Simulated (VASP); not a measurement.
# ZrPbO3 (Amm2) in VASP: Born charges and dielectric tensor with LDA

Aim: the Born charges and dielectric tensor of ZrPbO3 with LDA.

All numbers are computed with VASP 6.6.1; they aren't measurements. Logs are shortened: lines on timing, memory, paths and dates and some standing lists are left out, and cuts for length are marked.

### 1 The structure

Symmetry: Amm2, No. 38, orthorhombic system. Conventional cell: a = 4.082 Å, b = 5.821 Å, c = 5.940 Å, α = 90.00°, β = 90.00°, γ = 90.00°. Zr (site symmetry mm2) has 6 O at 2.00 to 2.18 Å as nearest neighbours. Pb (site symmetry mm2) is surrounded by 5 O at 2.33 to 2.62 Å. Around O (site symmetry m) lie 2 Zr at 2.00 to 2.18 Å. O (site symmetry mm2) is surrounded by 2 Zr at 2.06 Å and 1 Pb at 2.33 Å.

The cell comes from a database or a generator and needn't be the stable form of this composition.

### 2 Born charges and dielectric tensor, LDA

Input file INCAR:

```
SYSTEM = ZrPbO3
  PREC = Accurate
  ENCUT = 600
  EDIFF = 1E-8
  ISMEAR = 0
  SIGMA = 0.02
  LREAL = .FALSE.
  LASPH = .TRUE.
  NELM = 80
  ALGO = Normal
  ISIF = 2
  LWAVE = .FALSE.
  LCHARG = .FALSE.
  LEPSILON = .TRUE.
  IBRION = 8
  NSW = 1
```

Input file KPOINTS:

```
regular mesh
0
G
  6 6 6
  0 0 0
```

Input file POSCAR:

```
ZrPbO3
1.0
    4.0821200000      0.0000000000      0.0000000000
    0.0000000000      2.9106400000      2.9701000000
    0.0000000000     -2.9106400000      2.9701000000
Zr Pb O
1 1 3
Direct
    0.5000000000      0.5071100000      0.5071100000
    0.0000000000      0.9514000000      0.9514000000
    0.5000000000      0.0271100000      0.5629700000
    0.5000000000      0.5629700000      0.0271100000
    0.0000000000      0.5584000000      0.5584000000
```

Potentials or basis: VASP PAW LDA potentials, release 64 (Zr_sv, Pb_d, O).

Run with:

```
cat potpaw_LDA.64/Zr_sv/POTCAR potpaw_LDA.64/Pb_d/POTCAR potpaw_LDA.64/O/POTCAR > POTCAR
mpirun -np 1 vasp_std > vasp.out
```

OUTCAR:

```text
SYSTEM = ZrPbO3
   PREC = Accurate
   ENCUT = 600
   EDIFF = 1E-8
   ISMEAR = 0
   LREAL = .FALSE.
   LASPH = .TRUE.
   NELM = 80
   ISIF = 2
   LEPSILON = .TRUE.
   IBRION = 8
   NSW = 1

 ion  position               nearest neighbor table
   1  0.500  0.507  0.507-   3 2.00   4 2.00   5 2.06   5 2.06   3 2.18   4 2.18   2 3.34   2 3.34
                             2 3.57   2 3.57   2 3.57   2 3.57   2 3.88   2 3.88
   2  0.000  0.951  0.951-   5 2.33   4 2.62   3 2.62   3 2.62   4 2.62   5 2.98   5 2.98   1 3.34
                             1 3.34   1 3.57   1 3.57   1 3.57   1 3.57   1 3.88   1 3.88
   3  0.500  0.027  0.563-   1 2.00   1 2.18   2 2.62   2 2.62
   4  0.500  0.563  0.027-   1 2.00   1 2.18   2 2.62   2 2.62
   5  0.000  0.558  0.558-   1 2.06   1 2.06   2 2.33   2 2.98   2 2.98

  LATTYP: Found a base centered orthorhombic cell.
 ALAT       =     5.8212800000
 B/A-ratio  =     1.0204284968
 C/A-ratio  =     0.7012409642

  Lattice vectors:

 A1 = (   0.0000000000,   2.9106400000,  -2.9701000000)
 A2 = (   0.0000000000,   2.9106400000,   2.9701000000)
 A3 = (   4.0821200000,   0.0000000000,   0.0000000000)

Analysis of symmetry for initial positions (statically):
=====================================================================
 Subroutine PRICEL returns:
 Original cell was already a primitive cell.

 Routine SETGRP: Setting up the symmetry group for a
 base centered orthorhombic supercell.

 Subroutine GETGRP returns: Found  4 space group operations
 (whereof  4 operations were pure point group operations)
 out of a pool of  8 trial point group operations.

The static configuration has the point symmetry C_2v.

Analysis of symmetry for dynamics (positions and initial velocities):
=====================================================================
 Subroutine PRICEL returns:
 Original cell was already a primitive cell.

 Routine SETGRP: Setting up the symmetry group for a
 base centered orthorhombic supercell.

 Subroutine GETGRP returns: Found  4 space group operations
 (whereof  4 operations were pure point group operations)
 out of a pool of  8 trial point group operations.

The dynamic configuration has the point symmetry C_2v.

 Subroutine INISYM returns: Found  4 space group operations
 (whereof  4 operations are pure point group operations),
 and found     1 'primitive' translations

----------------------------------------------------------------------------------------

                                     Primitive cell

  volume of cell :      70.5790

  direct lattice vectors                    reciprocal lattice vectors
     4.082120000  0.000000000  0.000000000     0.244970750  0.000000000  0.000000000
     0.000000000  2.910640000  2.970100000     0.000000000  0.171783525  0.168344500
     0.000000000 -2.910640000  2.970100000     0.000000000 -0.171783525  0.168344500

[... 928 lines left out ...]

 INTERNAL STRAIN TENSOR  FOR ION    5  DIRECTION 3   (eV/Angst):
 -----------------------------------------------------------------------------
    -6.40818  0.00000  0.00000
     0.00000  0.55101  0.00000
     0.00000  0.00000  6.26923

 MACROSCOPIC STATIC DIELECTRIC TENSOR (including local field effects in DFT)
 ------------------------------------------------------
           6.346796     0.000000     0.000000
           0.000000     6.199898     0.000000
           0.000000     0.000000     5.876031
 ------------------------------------------------------

 PIEZOELECTRIC TENSOR (including local field effects)  for field in x, y, z        (e  Angst)
          XX          YY          ZZ          XY          YZ          ZX
  --------------------------------------------------------------------------------
  x     0.00000     0.00000     0.00000     0.00000     0.00000     0.79253
  y     0.00000     0.00000     0.00000     0.00000     1.27933     0.00000
  z    -0.07420     0.59982     1.76009     0.00000     0.00000     0.00000

 PIEZOELECTRIC TENSOR (including local field effects)  for field in x, y, z        (C/m^2)
          XX          YY          ZZ          XY          YZ          ZX
  --------------------------------------------------------------------------------
  x     0.00000     0.00000     0.00000     0.00000     0.00000     0.17991
  y     0.00000     0.00000     0.00000     0.00000     0.29041     0.00000
  z    -0.01684     0.13616     0.39955     0.00000     0.00000     0.00000

 BORN EFFECTIVE CHARGES (including local field effects) (in |e|, cummulative output)
 ---------------------------------------------------------------------------------
 ion    1
    1     5.62194     0.00000     0.00000
    2     0.00000     5.96626     0.00000
    3     0.00000     0.00000     5.54186
 ion    2
    1     3.95986     0.00000     0.00000
    2     0.00000     3.24393     0.00000
    3     0.00000     0.00000     3.11458
 ion    3
    1    -2.51625     0.00000     0.00000
    2     0.00000    -3.62152    -1.19318
    3     0.00000    -1.21606    -3.03341
 ion    4
    1    -2.51625     0.00000     0.00000
    2     0.00000    -3.62152     1.19318
    3     0.00000     1.21606    -3.03341
 ion    5
    1    -4.54931     0.00000     0.00000
    2     0.00000    -1.96715     0.00000
    3     0.00000     0.00000    -2.58961

 INTERNAL STRAIN TENSOR FOR ION    5 for displacements in x,y,z  (eV/Angst):
          X           Y           Z          XY          YZ          ZX
  --------------------------------------------------------------------------------
  x     0.00000     0.00000     0.00000     0.00000     0.00000     0.52192
  y     0.00000     0.00000     0.00000     0.00000     1.08339     0.00000
  z    -6.40818     0.55101     6.26923     0.00000     0.00000     0.00000

 SECOND DERIVATIVES (NOT SYMMETRIZED)
 ------------------------------------
               1X          1Y          1Z          2X          2Y          2Z          3X          3Y          3Z          4X          4Y          4Z          5X          5Y          5Z
  1X   -12.871678    0.000000    0.000000    2.748600    0.000000    0.000000    0.082066    0.000000    0.000000    0.082066    0.000000    0.000000    9.958946    0.000000    0.000000
  1Y     0.000000  -12.820769    0.000000    0.000000    3.351192    0.000000    0.000000    4.779134    4.115599    0.000000    4.779134   -4.115599    0.000000   -0.088691    0.000000
  1Z     0.000000    0.000000  -13.314786    0.000000    0.000000    3.315243    0.000000    4.380679    4.820522    0.000000   -4.380679    4.820522    0.000000    0.000000    0.358499
  2X     2.754343    0.000000    0.000000   -0.737851    0.000000    0.000000   -1.419222    0.000000    0.000000   -1.419222    0.000000    0.000000    0.821952    0.000000    0.000000
  2Y     0.000000    3.352425    0.000000    0.000000   -2.569846    0.000000    0.000000   -0.086038    0.211619    0.000000   -0.086038   -0.211619    0.000000   -0.610502    0.000000
  2Z     0.000000    0.000000    3.315727    0.000000    0.000000   -7.113703    0.000000    0.150578    0.617280    0.000000   -0.150578    0.617280    0.000000    0.000000    2.563417
  3X     0.074704    0.000000    0.000000   -1.419210    0.000000    0.000000   -1.997252    0.000000    0.000000    0.196658    0.000000    0.000000    3.145100    0.000000    0.000000
  3Y     0.000000    4.763416    4.371521    0.000000   -0.084022    0.151213    0.000000  -10.419990   -6.176728    0.000000    4.378283   -0.113721    0.000000    1.362312    1.767716
  3Z     0.000000    4.119604    4.797256    0.000000    0.215257    0.617003    0.000000   -6.175511   -8.850589    0.000000    0.116359    1.896736    0.000000    1.724292    1.539594
  4X     0.074704    0.000000    0.000000   -1.419210    0.000000    0.000000    0.196658    0.000000    0.000000   -1.997252    0.000000    0.000000    3.145100    0.000000    0.000000
  4Y     0.000000    4.763416   -4.371521    0.000000   -0.084022   -0.151213    0.000000    4.378283    0.113721    0.000000  -10.419990    6.176728    0.000000    1.362312   -1.767716
  4Z     0.000000   -4.119604    4.797256    0.000000   -0.215257    0.617003    0.000000   -0.116359    1.896736    0.000000    6.175511   -8.850589    0.000000   -1.724292    1.539594
  5X     9.944556    0.000000    0.000000    0.817946    0.000000    0.000000    3.138600    0.000000    0.000000    3.138600    0.000000    0.000000  -17.039703    0.000000    0.000000
  5Y     0.000000   -0.105665    0.000000    0.000000   -0.611906    0.000000    0.000000    1.360820    1.719702    0.000000    1.360820   -1.719702    0.000000   -2.004068    0.000000
  5Z     0.000000    0.000000    0.350876    0.000000    0.000000    2.560395    0.000000    1.767362    1.540940    0.000000   -1.767362    1.540940    0.000000    0.000000   -5.993151

 Eigenvectors and eigenvalues of the dynamical matrix
 ----------------------------------------------------

   1 f  =   17.394918 THz   109.295490 2PiTHz  580.231993 cm-1    71.939566 meV
             X         Y         Z           dx          dy          dz
      2.041060  0.000000  3.012335     0.000000    0.000000    0.199073
      0.000000  0.000000  5.651506     0.000000   -0.000000   -0.003608
      2.041060 -1.559696  1.752597     0.000000   -0.581407   -0.342411
      2.041060  1.559696  1.752597     0.000000    0.581407   -0.342411
      0.000000  0.000000  3.317008    -0.000000   -0.000000    0.223158
[... 105 lines left out ...]
  15 f/i=    2.204114 THz    13.848857 2PiTHz   73.521329 cm-1     9.115479 meV
             X         Y         Z           dx          dy          dz
      2.041060  0.000000  3.012335     0.353186    0.000000    0.000000
      0.000000  0.000000  5.651506    -0.574474    0.000000    0.000000
      2.041060 -1.559696  1.752597     0.490090    0.000000    0.000000
      2.041060  1.559696  1.752597     0.490090    0.000000    0.000000
      0.000000  0.000000  3.317008     0.254681    0.000000    0.000000

--------------------------------------------------------------------------------------------------------

 MACROSCOPIC STATIC DIELECTRIC TENSOR IONIC CONTRIBUTION
 ------------------------------------------------------
           4.864677     0.000000     0.000000
           0.000000    67.096960     0.000000
           0.000000     0.000000    15.182891
 ------------------------------------------------------

 ELASTIC MODULI CONTR FROM IONIC RELAXATION (kBar)
 Direction    XX          YY          ZZ          XY          YZ          ZX
 --------------------------------------------------------------------------------
 XX        -598.0217     44.8105   -262.9718      0.0000      0.0000     -0.0000
 YY          44.8105   -233.9857   -214.9855     -0.0000     -0.0000      0.0000
 ZZ        -262.9718   -214.9855   -866.1828      0.0000      0.0000      0.0000
 XY           0.0000     -0.0000      0.0000    -25.9078     -0.0000     -0.0000
 YZ          -0.0000     -0.0000      0.0000     -0.0000   -616.1682     -0.0000
 ZX          -0.0000      0.0000      0.0000     -0.0000     -0.0000   -103.1146
 --------------------------------------------------------------------------------

 PIEZOELECTRIC TENSOR IONIC CONTR  for field in x, y, z        (C/m^2)
          XX          YY          ZZ          XY          YZ          ZX
  --------------------------------------------------------------------------------
  x    -0.00000    -0.00000    -0.00000    -0.00000    -0.00000     0.42751
  y     0.00000    -0.00000     0.00000    -0.00000    -4.83785    -0.00000
  z     0.47136    -1.58947    -1.92771     0.00000    -0.00000     0.00000
```

Wall time 1.9 h (1 thread of Intel Xeon Platinum 8488C (Sapphire Rapids), shared host); peak memory 0.84 GiB.

Results:

* Band gap on the k mesh: 2.56 eV, indirect (least direct gap 2.81 eV)
* Electronic dielectric tensor (diagonal): 6.35, 6.20, 5.88
* Born charges (mean of the diagonal): Zr +5.71; Pb +3.44; O -3.06, -3.04 e
* Highest phonon frequency at Γ, LO-TO splitting left out: 580 cm⁻¹
* Most unstable mode: 74i cm⁻¹

Levels at points of the mesh, in eV from the valence-band top:
| k point | band 18 | band 19 | band 20 | band 21 | band 22 | band 23 | band 24 | band 25 | band 26 |
| --- | --- | --- | --- | --- | --- | --- | --- | --- | --- |
| (0.00, 0.00, 0.00) | -1.46 | -1.45 | -1.40 | -1.32 | -0.73 | 3.35 | 3.94 | 4.14 | 5.37 |
| (0.50, 0.00, 0.00) | -1.99 | -1.87 | -1.45 | -0.78 | 0.00 | 3.08 | 4.28 | 4.87 | 4.99 |
| (0.00, 0.50, 0.00) | -1.86 | -1.80 | -1.31 | -0.88 | -0.25 | 2.56 | 3.72 | 5.16 | 5.29 |
| (0.50, 0.50, 0.00) | -2.67 | -2.31 | -1.29 | -0.96 | -0.60 | 4.36 | 4.69 | 4.86 | 5.53 |
| (0.00, 0.50, 0.50) | -2.84 | -2.41 | -1.22 | -1.05 | -0.41 | 4.43 | 4.64 | 4.74 | 5.39 |
| (0.50, 0.50, 0.50) | -3.93 | -3.55 | -0.67 | -0.53 | -0.32 | 5.85 | 5.95 | 6.01 | 6.52 |

Phonon frequencies in cm⁻¹ (negative: imaginary):
| q point | frequencies |
| --- | --- |
| (0.000, 0.000, 0.000) | -74 0 0 0 74 143 172 193 197 214 261 308 529 571 580 |

Electronic dielectric tensor:
```
6.35 0.00 0.00
0.00 6.20 0.00
0.00 0.00 5.88
```

Born effective charge tensors (e):
atom 1, Zr
```
5.62 0.00 0.00
0.00 5.97 0.00
0.00 0.00 5.54
```
atom 2, Pb
```
3.96 0.00 0.00
0.00 3.24 0.00
0.00 0.00 3.11
```
atom 3, O
```
-2.52  0.00  0.00
 0.00 -3.62 -1.19
 0.00 -1.22 -3.03
```
atom 4, O
```
-2.52  0.00  0.00
 0.00 -3.62  1.19
 0.00  1.22 -3.03
```
atom 5, O
```
-4.55  0.00  0.00
 0.00 -1.97  0.00
 0.00  0.00 -2.59
```

Caveat: some modes are imaginary; spin-orbit coupling is left out, which as a rule narrows the gap of such compounds by several tenths of an eV. As with any semilocal functional, this LDA gap is likely too small.
